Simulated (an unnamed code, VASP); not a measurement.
## Cross-check of Si2Mo between VASP and the unnamed code

Wanted: the spread between two codes on one cell, functional and k mesh. The structure shown is the end of the unnamed-code relaxation below.

Calculated with the unnamed code; plane waves, with VASP 6.6.1 beside it; PBEsol.

**1. Set-up**

It takes space group I4/mmm (No. 139, tetragonal). Conventional cell: a = 3.179 Å, b = 3.179 Å, c = 7.977 Å, α = 90.00°, β = 90.00°, γ = 90.00°. Si has 5 Mo at 2.60 to 2.68 Å and 5 Si at 2.62 to 2.63 Å nearest. Nearest to Mo lie 10 Si at 2.60 to 2.68 Å. Farther neighbours are not listed.

Structure file:

```cif
data_structure
_symmetry_space_group_name_H-M 'I4/mmm'
_symmetry_Int_Tables_number 139
_cell_length_a 3.1794
_cell_length_b 3.1794
_cell_length_c 7.9770
_cell_angle_alpha 90.000
_cell_angle_beta 90.000
_cell_angle_gamma 90.000
_cell_volume 80.63
loop_
_atom_site_label
_atom_site_type_symbol
_atom_site_symmetry_multiplicity
_atom_site_Wyckoff_symbol
_atom_site_fract_x
_atom_site_fract_y
_atom_site_fract_z
_atom_site_occupancy
Si1 Si 4 e 0.00000 0.00000 0.33559 1
Mo1 Mo 2 a 0.00000 0.00000 0.00000 1
```

**2. The unnamed code: relaxation, PBEsol**

The unnamed code runs on its PAW soft_1 files.

This run makes the geometry at which the two programs are then compared.

Input file input.yaml:

```yaml
crystal:
  lattice:
    - [-1.5924391327, 1.5924391327, 3.9884902955]
    - [1.5924391327, -1.5924391327, 3.9884902955]
    - [1.5924391327, 1.5924391327, -3.9884902955]
  atoms:
    - { symbol: Si, position: [0.3353196908, 0.3353196908, 0.0] }
    - { symbol: Si, position: [0.6646803092, 0.6646803092, 0.0] }
    - { symbol: Mo, position: [0.0, 0.0, 0.0] }
  conventional_axes: [[0, 1, 1], [1, 0, 1], [1, 1, 0]]
kpoints:
  mp_grid: { grid: [20, 20, 20] }
hamiltonian:
  xc: pbesol
  pseudopotentials: { kind: paw, paw: { folder: soft_1 }, xc_functional: pbe }
scf:
  occupations: { method: methfessel_paxton, width: 0.2 }
output:
  forces: true
  stress: true
  eigenvalues: true
relax:
  adjacent_minimum: "off"
  f_tol: 0.001
  max_steps: 60
  cell: { stress_tol: 0.01, fix: [c, angles] }
```

Launch:

```
> dft run input.yaml --threads 4 --pin off --max-ram 10240MiB --backend cpu --events-out ev --progress --plain --runs-dir out
```

Numbers of over 12 decimals in the logs are rounded to 6 here.

The program printed:

```text
basis.fft_grid_basis auto: the FFT boxes are laid along the combinations [[1, 0, 1], [0, 1, 1], [0, 0, 1]] of the cell's own vectors, 3.185, 3.185 and 4.580 Å long. The dense box has 24×24×32 points. Along the cell's own vectors, as sized, it would have 32×32×32, 1.78 times as many. Of the 16 symmetry operations that the crystal satisfies within crystal.symmetry.tolerance (time reversal apart; of a slab, those that k [...]
Engine: dft, aarch64-unknown-linux-gnu
Pseudopotentials: kind: paw
Pseudopotential: Si, paw, valence charge 4, recommended cutoff 420 eV (normal), soft_1/Si.paw
Pseudopotential: Mo, paw, valence charge 14, recommended cutoff 420 eV (normal), soft_1/Mo.paw
Functional definition: PBEsol
  exchange = pbesol_x
  correlation = pbesol_c
Crystal: 3 atoms, lattice volume = 40.457 Å³
Basis set: ecut = 420 eV, 793 PW (Γ), FFT grids on a1+a3, a2+a3, a3, exchange–correlation on 48×48×64 points (8 copies of the dense FFT grid, shifted against one another)
Bands: 15, of which v1, the nominal top of the filled ones, is band 11 counted from 1 (10 counted from 0)
Symmetry: 16 space group operations
Space group: I4/mmm (ITA 139), of the structure as read, at distance tolerance 3.4e-5 Å
k-points: 641 of 8000
Non-local potential: Si, projectors of the file, l = 0: 2, l = 1: 2, l = 2: 1
Non-local potential: Mo, projectors of the file, l = 0: 3, l = 1: 2, l = 2: 2, l = 3: 1
PAW form: soft (Blöchl's): semilocal exchange-correlation on the pseudo side does not see the compensation charge
PAW frozen core: Si, regenerated for the run's functional, and the local potential with it (the file was generated under x = pbe(κ = 0.804, μ = 0.219515), c = pbe(β = 0.066725))
PAW frozen core: Mo, regenerated for the run's functional, and the local potential with it (the file was generated under x = pbe(κ = 0.804, μ = 0.219515), c = pbe(β = 0.066725))
PAW one-centre angular grid: Si, 110 points (default); XC on 64 Gauss nodes
PAW one-centre angular grid: Mo, 590 points (default); XC on 64 Gauss nodes
Initial density: superposition of atomic densities (chi_scale 0.1, normalization cell, long waves kept (reshape's long-wave potential 0.00 eV rms))
Initial wavefunctions: pseudopotential atomic-orbital guess
Functional: x = pbesol(κ = 0.804, μ = 0.123457), c = pbesol(β = 0.046)
SCF iter   1: F=—  HF=-6143.559455 eV  |F-HF|=—  |Δ(HF+E_count)|=         —  Δρ=9.35e-2  dr2=5.35e0  ethr=3.10e-3  ⟨swp⟩=5.3  Hψ=54960  notcnv=0
preconditioner: auto → Kerker (q_TF=auto, 2.465 Å⁻¹)  [metal: Δε(μ)=0.006 eV  Ē_g=8.077 eV  σ=0.200 eV  W_gap=0.02  n_scr=10 (ndim 8)  ℏωp=21.8 eV  f_vac=0.000  D(μ)=0.73/eV (n_scr^D=2)]
SCF iter   2: F=—  HF=-6142.350565 eV  |F-HF|=—  |Δ(HF+E_count)|=    1.21e0  S|Δr|=    0.00e0  Δρ=3.09e-2  dr2=2.83e-1  ethr=3.10e-3  ⟨swp⟩=2.2  Hψ=23907  notcnv=0  defer=1
SCF iter   3: F=—  HF=-6142.294542 eV  |F-HF|=—  |Δ(HF+E_count)|=   5.60e-2  S|Δr|=    0.00e0  Δρ=1.50e-2  dr2=7.09e-2  ethr=1.29e-3  ⟨swp⟩=2.3  Hψ=13337  notcnv=0  defer=1
SCF iter   4: F=—  HF=-6142.277493 eV  |F-HF|=—  |Δ(HF+E_count)|=   1.70e-2  S|Δr|=    0.00e0  Δρ=2.59e-3  dr2=2.87e-3  ethr=3.22e-4  ⟨swp⟩=2.4  Hψ=14085  notcnv=0  defer=1
SCF iter   5: F=—  HF=-6142.276646 eV  |F-HF|=—  |Δ(HF+E_count)|=   8.48e-4  S|Δr|=    0.00e0  Δρ=2.96e-4  dr2=6.10e-5  ethr=1.31e-5  ⟨swp⟩=2.8  Hψ=15720  notcnv=0  defer=1
SCF iter   6: F=—  HF=-6142.276623 eV  |F-HF|=—  |Δ(HF+E_count)|=   2.21e-5  S|Δr|=    0.00e0  Δρ=2.69e-5  dr2=2.63e-7  ethr=2.77e-7  ⟨swp⟩=2.3  Hψ=12899  notcnv=0  defer=1
SCF iter   7: F=-6142.276623 eV  HF=-6142.276623 eV  |F-HF|=5.41e-9  |Δ(HF+E_count)|=   7.51e-8  S|Δr|=    0.00e0  Δρ=4.72e-6  dr2=9.79e-9  ethr=4.55e-10  ⟨swp⟩=5.9  Hψ=46785  notcnv=0
SCF 1 converged in 7 iterations: F = -6142.276623 eV  dr2 = 9.79e-9
  greatest PAW one-centre occupation: 0.999 electrons in one spin orbital (limit 2), on the Mo atom at site 2 (counted from 0), in its partial waves of l = 0
relax step   1: F+E_penalty+E_count = -6142.27662337 eV  Δ(F+E_penalty+E_count) = +0.000e0 eV  max|allowed force component| = 4.336e-2 eV/Å  Δτ_max = 0.0000 Å  P = -3.751 GPa  Ω = 40.457 Å³  fix = [c, alpha, beta, gamma]  reactions: c -9.382 GPa  (7 SCF iters, dr2 threshold 1.00e-7 eV, accepted)
[...]
relax step   2: F+E_penalty+E_count = -6142.27706812 eV  Δ(F+E_penalty+E_count) = -4.448e-4 eV  max|allowed force component| = 2.658e-3 eV/Å  Δτ_max = 0.0018 Å  P = -2.700 GPa  Ω = 40.256 Å³  energy of the carried Pulay correction = +1.838e-5 eV  fix = [c, alpha, beta, gamma]  reactions: c -8.888 GPa  (4 SCF iters, dr2 threshold 3.00e-7 eV, accepted)
[...]
relax step   3: F+E_penalty+E_count = -6142.27713600 eV  Δ(F+E_penalty+E_count) = -6.788e-5 eV  max|allowed force component| = 5.982e-3 eV/Å  Δτ_max = 0.0000 Å  P = -2.995 GPa  Ω = 40.314 Å³  energy of the carried Pulay correction = +1.309e-5 eV  fix = [c, alpha, beta, gamma]  reactions: c -9.016 GPa  (3 SCF iters, dr2 threshold 3.00e-7 eV, accepted)
[...]
relax step   4: F+E_penalty+E_count = -6142.27713811 eV  Δ(F+E_penalty+E_count) = -2.109e-6 eV  max|allowed force component| = 1.051e-3 eV/Å  Δτ_max = 0.0004 Å  P = -2.991 GPa  Ω = 40.315 Å³  energy of the carried Pulay correction = +1.298e-5 eV  fix = [c, alpha, beta, gamma]  reactions: c -9.001 GPa  (4 SCF iters, dr2 threshold 2.24e-9 eV, accepted)
[...]
relax step   5: F+E_penalty+E_count = -6142.27713807 eV  Δ(F+E_penalty+E_count) = +3.743e-8 eV  max|allowed force component| = 1.843e-6 eV/Å  Δτ_max = 0.0001 Å  P = -3.002 GPa  Ω = 40.317 Å³  energy of the carried Pulay correction = +1.280e-5 eV  fix = [c, alpha, beta, gamma]  reactions: c -9.008 GPa  (4 SCF iters, dr2 threshold 4.74e-10 eV, accepted)
[...]
relax step   6: F+E_penalty+E_count = -6142.27712467 eV  Δ(F+E_penalty+E_count) = +1.340e-5 eV  max|allowed force component| = 3.832e-6 eV/Å  Δτ_max = 0.0000 Å  P = -3.002 GPa  Ω = 40.317 Å³  fix = [c, alpha, beta, gamma]  reactions: c -9.007 GPa  stress off target by 7.87e-4 GPa on what of the cell is left free  SCF on the basis re-selected at this cell (its energy is not comparable with the rows above)  (5 SCF iters)
basis re-selected at this cell: Δ(F+E_penalty+E_count) = +1.340e-5 eV, ΔP = +0.001 GPa vs the last step (what re-selecting the basis moved, of the pressure what is left beyond the Pulay correction that the steps carried, after the strain that the cell walked since its last selection, with what the two solves' SCF thresholds leave and, on support functions, any second-order correction that the steps lacked; it is no m [...]
SCF converged after 5 iterations
Stability not checked: this state was not tested for a lower state beside it, because cold or Methfessel-Paxton smearing, or corrected tetrahedra, fill the levels in a way that the test cannot read (fill_not_monotonic; see scf.lower_state_search)
Free energy (F): -6142.277125 eV
Harris-Foulkes:  -6142.277125 eV  (|F-HF|=0.00e0)
Internal energy: -6142.278196 eV  (E = F + TS)
E sigma→0 (E₀):  -6142.277392 eV
Entropy (-TS):   0.001071 eV (0.357 meV/atom)
Fermi energy:    15.880381 eV
--- Per-component energies (eV) ---
  E_band       = -48.975016
  E_kinetic    = 511.738954
  E_local      = -1138.585097  (includes V_loc(G=0)·N_el)
  E_nonlocal   = 194.594351
  E_hartree    = 434.047819
  E_xc         = -291.417517
  E_vxc        = -320.652083  (∫ρ·V_xc dr)
  E_paw        = -4149.876300  (= ΣΔE_a)
  E_vpaw       = -164.166895  (= ΣTr[D̂ρ^β])
  E_aug_tail   = 0.000122  (compensation charges beyond the density's cutoff)
  E_ewald      = -1703.052949
  E_core_change = 0.272421  (= ΣΔE_core)
  E_smearing   = 0.001071  (= −TS)
  E_closure    = 0.000000  (closes the sum)
  Σ components = -6142.277125   (vs F -6142.277125, Δ=0.00e0)
--- Forces (eV/Å), atoms counted from 1 ---
  atom   1  Si     0.00000000    -0.00000000    -0.00000383
  atom   2  Si    -0.00000000    -0.00000000     0.00000383
  atom   3  Mo    -0.00000000     0.00000000     0.00000000
  max |Σ_I F_I| component: 4.86e-17 eV/Å
--- Stress (GPa, compression-positive) ---
        0.000787       0.000000       0.000000
        0.000000       0.000787       0.000000
        0.000000       0.000000      -9.007483
  P = ⅓ Tr σ = -3.0020 GPa (-30.020 kbar)
--- Band table (eV; the first three rows and the last of 641) ---
  k-point 0: bands = [... 7 lower, 12.7134, 13.3415, 13.3415, 16.3181, 19.0541, 19.1378, 19.4907, 19.4907]
  k-point 1: bands = [... 7 lower, 12.7373, 13.1297, 13.6043, 16.0130, 18.8187, 19.1994, 19.3368, 19.5246]
  k-point 2: bands = [... 7 lower, 12.6029, 12.8107, 14.0581, 15.2563, 18.3389, 19.2437, 19.4229, 19.6071]
  k-point 640: bands = [... 7 lower, 13.6613, 15.2371, 15.2371, 15.5379, 15.5379, 16.4324, 20.1476, 20.8223]
--- Relaxed structure (5 steps of the walk, 5 accepted, 1 SCFs on fresh bases) ---
  F+E_penalty+E_count = -6142.27712467 eV   max|allowed force component| = 3.832e-6 eV/Å   (the final SCF, on the basis selected at the relaxed cell)
  cell:  # Å, volume = 40.3173 Å³
    - [-1.589686, 1.589686, 3.9884902955]
    - [1.589686, -1.589686, 3.9884902955]
    - [1.589686, 1.589686, -3.9884902955]
  atoms:
    - { symbol: Si, position: [0.335587, 0.335587, 0] }
    - { symbol: Si, position: [0.664413, 0.664413, 0] }
    - { symbol: Mo, position: [0, 0, 0] }
```

The job ended after 28 s (4 threads of Arm Neoverse V1, shared host; peak memory 0.64 GiB).

The column dr2 measures how far the density is from self-consistency, as an energy; F and HF (Harris–Foulkes) agree once it is small.

**3. VASP: single point, PBEsol, pair 1**

The same cell, functional, mesh and smearing now go to VASP, with its own data sets.

Lines of VASP's logs that name or quote its potential files are left out.

Input file INCAR:

```
SYSTEM = Si2Mo
PREC = Accurate
ENCUT = 500
EDIFF = 1E-06
NELM = 120
ISMEAR = 1
SIGMA = 0.2
LREAL = .FALSE.
ALGO = Normal
GGA = PS
NBANDS = 17
LASPH = .TRUE.
LORBIT = 11
LWAVE = .FALSE.
LCHARG = .FALSE.
ISIF = 2
GGA_COMPAT = .FALSE.
KPAR = 2
```

Input file POSCAR:

```
Si2Mo
1.0
   -1.5896857727      1.5896857727      3.9884902955
    1.5896857727     -1.5896857727      3.9884902955
    1.5896857727      1.5896857727     -3.9884902955
Si Mo
2 1
Direct
    0.3355870666      0.3355870666      0.0000000000
    0.6644129334      0.6644129334      0.0000000000
    0.0000000000      0.0000000000      0.0000000000
```

Input file KPOINTS:

```
Automatic mesh
0
Gamma
20 20 20
0 0 0
```

Potentials, in the order of the species: Si and Mo_sv (PBE family, release 64).

Launch:

```
> mpirun -np 2 vasp_std
```

The program printed:

```text
[banner, memory and clock lines left out]
running    2 mpi-ranks, on    1 nodes
 distrk:  each k-point on    1 cores,    2 groups
 distr:  one band on    1 cores,    1 groups

 POSCAR found type information on POSCAR SiMo
 POSCAR found :  2 types and       3 ions
|                                                                             |
|               ----> ADVICE to this user running VASP <----                  |
|                                                                             |
|     You enforced a specific xc type in the INCAR file but a different       |
|     [... a line on the potential file left out ...]
|     I HOPE YOU KNOW WHAT YOU ARE DOING!                                     |
|                                                                             |

 LDA part: xc-table for (Slater+PW92), standard interpolation
 POSCAR, INCAR and KPOINTS ok, starting setup
 FFT: planning ... GRIDC
 FFT: planning ... GRID_SOFT
 FFT: planning ... GRID
 WAVECAR not read
 entering main loop
       N       E                     dE             d eps       ncg     rms          rms(c)
DAV:   1     0.115517676395E+03    0.11552E+03   -0.11132E+04 21866   0.119E+03
DAV:   2    -0.232933120953E+02   -0.13881E+03   -0.13640E+03 27268   0.304E+02
DAV:   3    -0.260088810083E+02   -0.27156E+01   -0.26897E+01 26973   0.385E+01
DAV:   4    -0.260230008064E+02   -0.14120E-01   -0.14104E-01 27032   0.312E+00
DAV:   5    -0.260230974704E+02   -0.96664E-04   -0.96654E-04 27255   0.256E-01    0.224E+01
DAV:   6    -0.252424176966E+02    0.78068E+00   -0.63701E+00 23351   0.165E+01    0.485E+00
DAV:   7    -0.251015021761E+02    0.14092E+00   -0.10322E+00 22928   0.607E+00    0.463E+00
DAV:   8    -0.250589163633E+02    0.42586E-01   -0.12541E-01 23673   0.261E+00    0.484E-01
DAV:   9    -0.250576704587E+02    0.12459E-02   -0.25319E-03 27621   0.394E-01    0.243E-01
DAV:  10    -0.250575502746E+02    0.12018E-03   -0.67487E-04 24348   0.221E-01    0.637E-02
DAV:  11    -0.250575377815E+02    0.12493E-04   -0.21285E-04 23672   0.108E-01    0.425E-02
DAV:  12    -0.250575336405E+02    0.41410E-05   -0.25819E-05 23299   0.368E-02    0.892E-03
DAV:  13    -0.250575333438E+02    0.29672E-06   -0.53292E-07 12210   0.652E-03
   1 F= -.25057533E+02 E0= -.25057888E+02  d E =0.106288E-02
```

OUTCAR, selected parts (step 3):

```text
ion  position               nearest neighbor table
   1  0.336  0.336  0.000-   3 2.60   3 2.60   3 2.60   3 2.60   2 2.62   2 2.63   2 2.63   2 2.63
                             2 2.63   3 2.68
   2  0.664  0.664  0.000-   3 2.60   3 2.60   3 2.60   3 2.60   1 2.62   1 2.63   1 2.63   1 2.63
                             1 2.63   3 2.68
   3  0.000  0.000  0.000-   2 2.60   2 2.60   2 2.60   1 2.60   2 2.60   1 2.60   1 2.60   1 2.60
                             1 2.68   2 2.68

  LATTYP: Found a body centered tetragonal cell.
 ALAT       =     3.1793715454
 C/A-ratio  =     2.5089803054

 Subroutine GETGRP returns: Found 16 space group operations
 (whereof 16 operations were pure point group operations)

The static configuration has the point symmetry D_4h.

 Found    641 irreducible k-points:

   k-points           NKPTS =    641   k-points in BZ     NKDIM =    641   number of bands    NBANDS=     17

   dimension x,y,z NGX =    36 NGY =   36 NGZ =   36
   dimension x,y,z NGXF=    72 NGYF=   72 NGZF=   72

   ENCUT  =  500.0 eV  36.75 Ry    6.06 a.u.   8.35  8.35  8.35*2*pi/ulx,y,z

   NELECT =      22.0000    total number of electrons

 k-points in reciprocal lattice and weights: Automatic mesh
   0.00000000  0.00000000  0.00000000       0.000
   0.05000000 -0.00000000  0.00000000       0.001
   0.10000000  0.00000000  0.00000000       0.001
   0.15000000 -0.00000000  0.00000000       0.001
   0.20000000  0.00000000  0.00000000       0.001
   0.25000000  0.00000000  0.00000000       0.001
   0.30000000 -0.00000000  0.00000000       0.001
   0.35000000 -0.00000000  0.00000000       0.001
   0.40000000  0.00000000  0.00000000       0.001
[...]
-0.45000000 -0.45000000  0.45000000       0.000
   0.50000000  0.50000000  0.50000000       0.000

 average (electrostatic) potential at core
       1 -77.2621       2 -77.2621       3 -68.9788

 E-fermi :  12.2009

 k-point     1 :       0.0000    0.0000    0.0000
  band No.  band energies     occupation
    ...
      6       5.7089      2.00000
      7       8.4465      2.00000
      8       9.0320      2.00000
      9       9.6618      2.00000
     10       9.6618      2.00000
     11      12.6397     -0.00814
     12      15.3655     -0.00000
     13      15.4600     -0.00000
     14      15.8144     -0.00000
     15      15.8144     -0.00000
    ...

 k-point     2 :       0.0500   -0.0000    0.0000
  band No.  band energies     occupation
    ...
      6       5.7125      2.00000
      7       8.3343      2.00000
      8       9.0392      2.00000
      9       9.6909      2.00000
     10       9.6923      2.00000
     11      12.4895     -0.06021
     12      15.1904     -0.00000
     13      15.4608     -0.00000
     14      15.5559     -0.00000
     15      15.9661     -0.00000
    ...

 k-point     3 :       0.1000    0.0000    0.0000
  band No.  band energies     occupation
    ...
      7       8.0492      2.00000
      8       9.0457      2.00000
      9       9.7541      2.00000
     10       9.7820      2.00000
     11      12.1261      1.58687
     12      14.7171     -0.00000
     13      15.0730     -0.00000
     14      15.7768     -0.00000
     15      16.2679      0.00000
     16      16.5233      0.00000
    ...

  Total        0.0886231      0.0886231     -2.1818558      0.0000000      0.0000000      0.0000000
  in kB        3.5218121      3.5218121    -86.7052765      0.0000000      0.0000000      0.0000000
  external PRESSURE =     -26.5538841 kB  Pullay stress =       0.0000000 kB

  energy-cutoff  :      500.00
  volume of cell :       40.32
      direct lattice vectors                 reciprocal lattice vectors
    -1.589685773  1.589685773  3.988490296     0.000000000  0.314527568  0.125360716
     1.589685773 -1.589685773  3.988490296     0.314527568  0.000000000  0.125360716
     1.589685773  1.589685773 -3.988490296     0.314527568  0.314527568  0.000000000

 POSITION                                       TOTAL-FORCE (eV/Angst)
 -----------------------------------------------------------------------------------
      0.00000      0.00000      2.67697         0.000000      0.000000     -0.006045
      0.00000      0.00000      5.30001        -0.000000     -0.000000      0.006045
      0.00000      0.00000      0.00000         0.000000      0.000000     -0.000000
 -----------------------------------------------------------------------------------
    total drift:                                0.000000     -0.000000      0.000000

  FREE ENERGIE OF THE ION-ELECTRON SYSTEM (eV)
  ---------------------------------------------------
  free  energy   TOTEN  =       -25.0575333438 eV

  energy  without entropy=      -25.0585962225  energy(sigma->0) =      -25.05788764

 total charge
# of ion       s       p       d       tot
------------------------------------------
    1        0.743   0.872   0.000   1.615
    2        0.743   0.872   0.000   1.615
    3        2.286   6.205   4.195  12.686
--------------------------------------------------
tot          3.771   7.949   4.195  15.915

[... 3 further parts left out ...]
```

The run ends at a pressure of -2.66 GPa, with forces up to 0.0060 eV/Å.

**4. Side by side**

Known differences besides the potentials themselves: the cutoff is 420 eV in the unnamed code and 500 eV in VASP; the unnamed code makes its cores anew for this functional, VASP keeps those of its PBE data sets; the unnamed code's pressure holds a Pulay correction, VASP's none. Total energies have different zeros and are not compared.

Compared:

```csv
quantity,unnamed code,VASP,difference
pressure (GPa),-3.00,-2.66,-0.35
```

The largest component of a force difference here is 6 meV/Å.

[end of part 1 of 2]

[Lines on the potential files, build, host, timing and source positions are cut from VASP's logs without a mark.]

[Logs are printed without paths, hosts, clocks, repeated set-up lines and the standing remarks that a program may print on its own settings, such as how far it seeks lower states.]

[Hosts, paths, dates, database ids (printed as entryN), source tags and the programs' standing remarks are cut or masked in the printed files.]

[VASP runs that did not converge can be left out without a line of their own.]
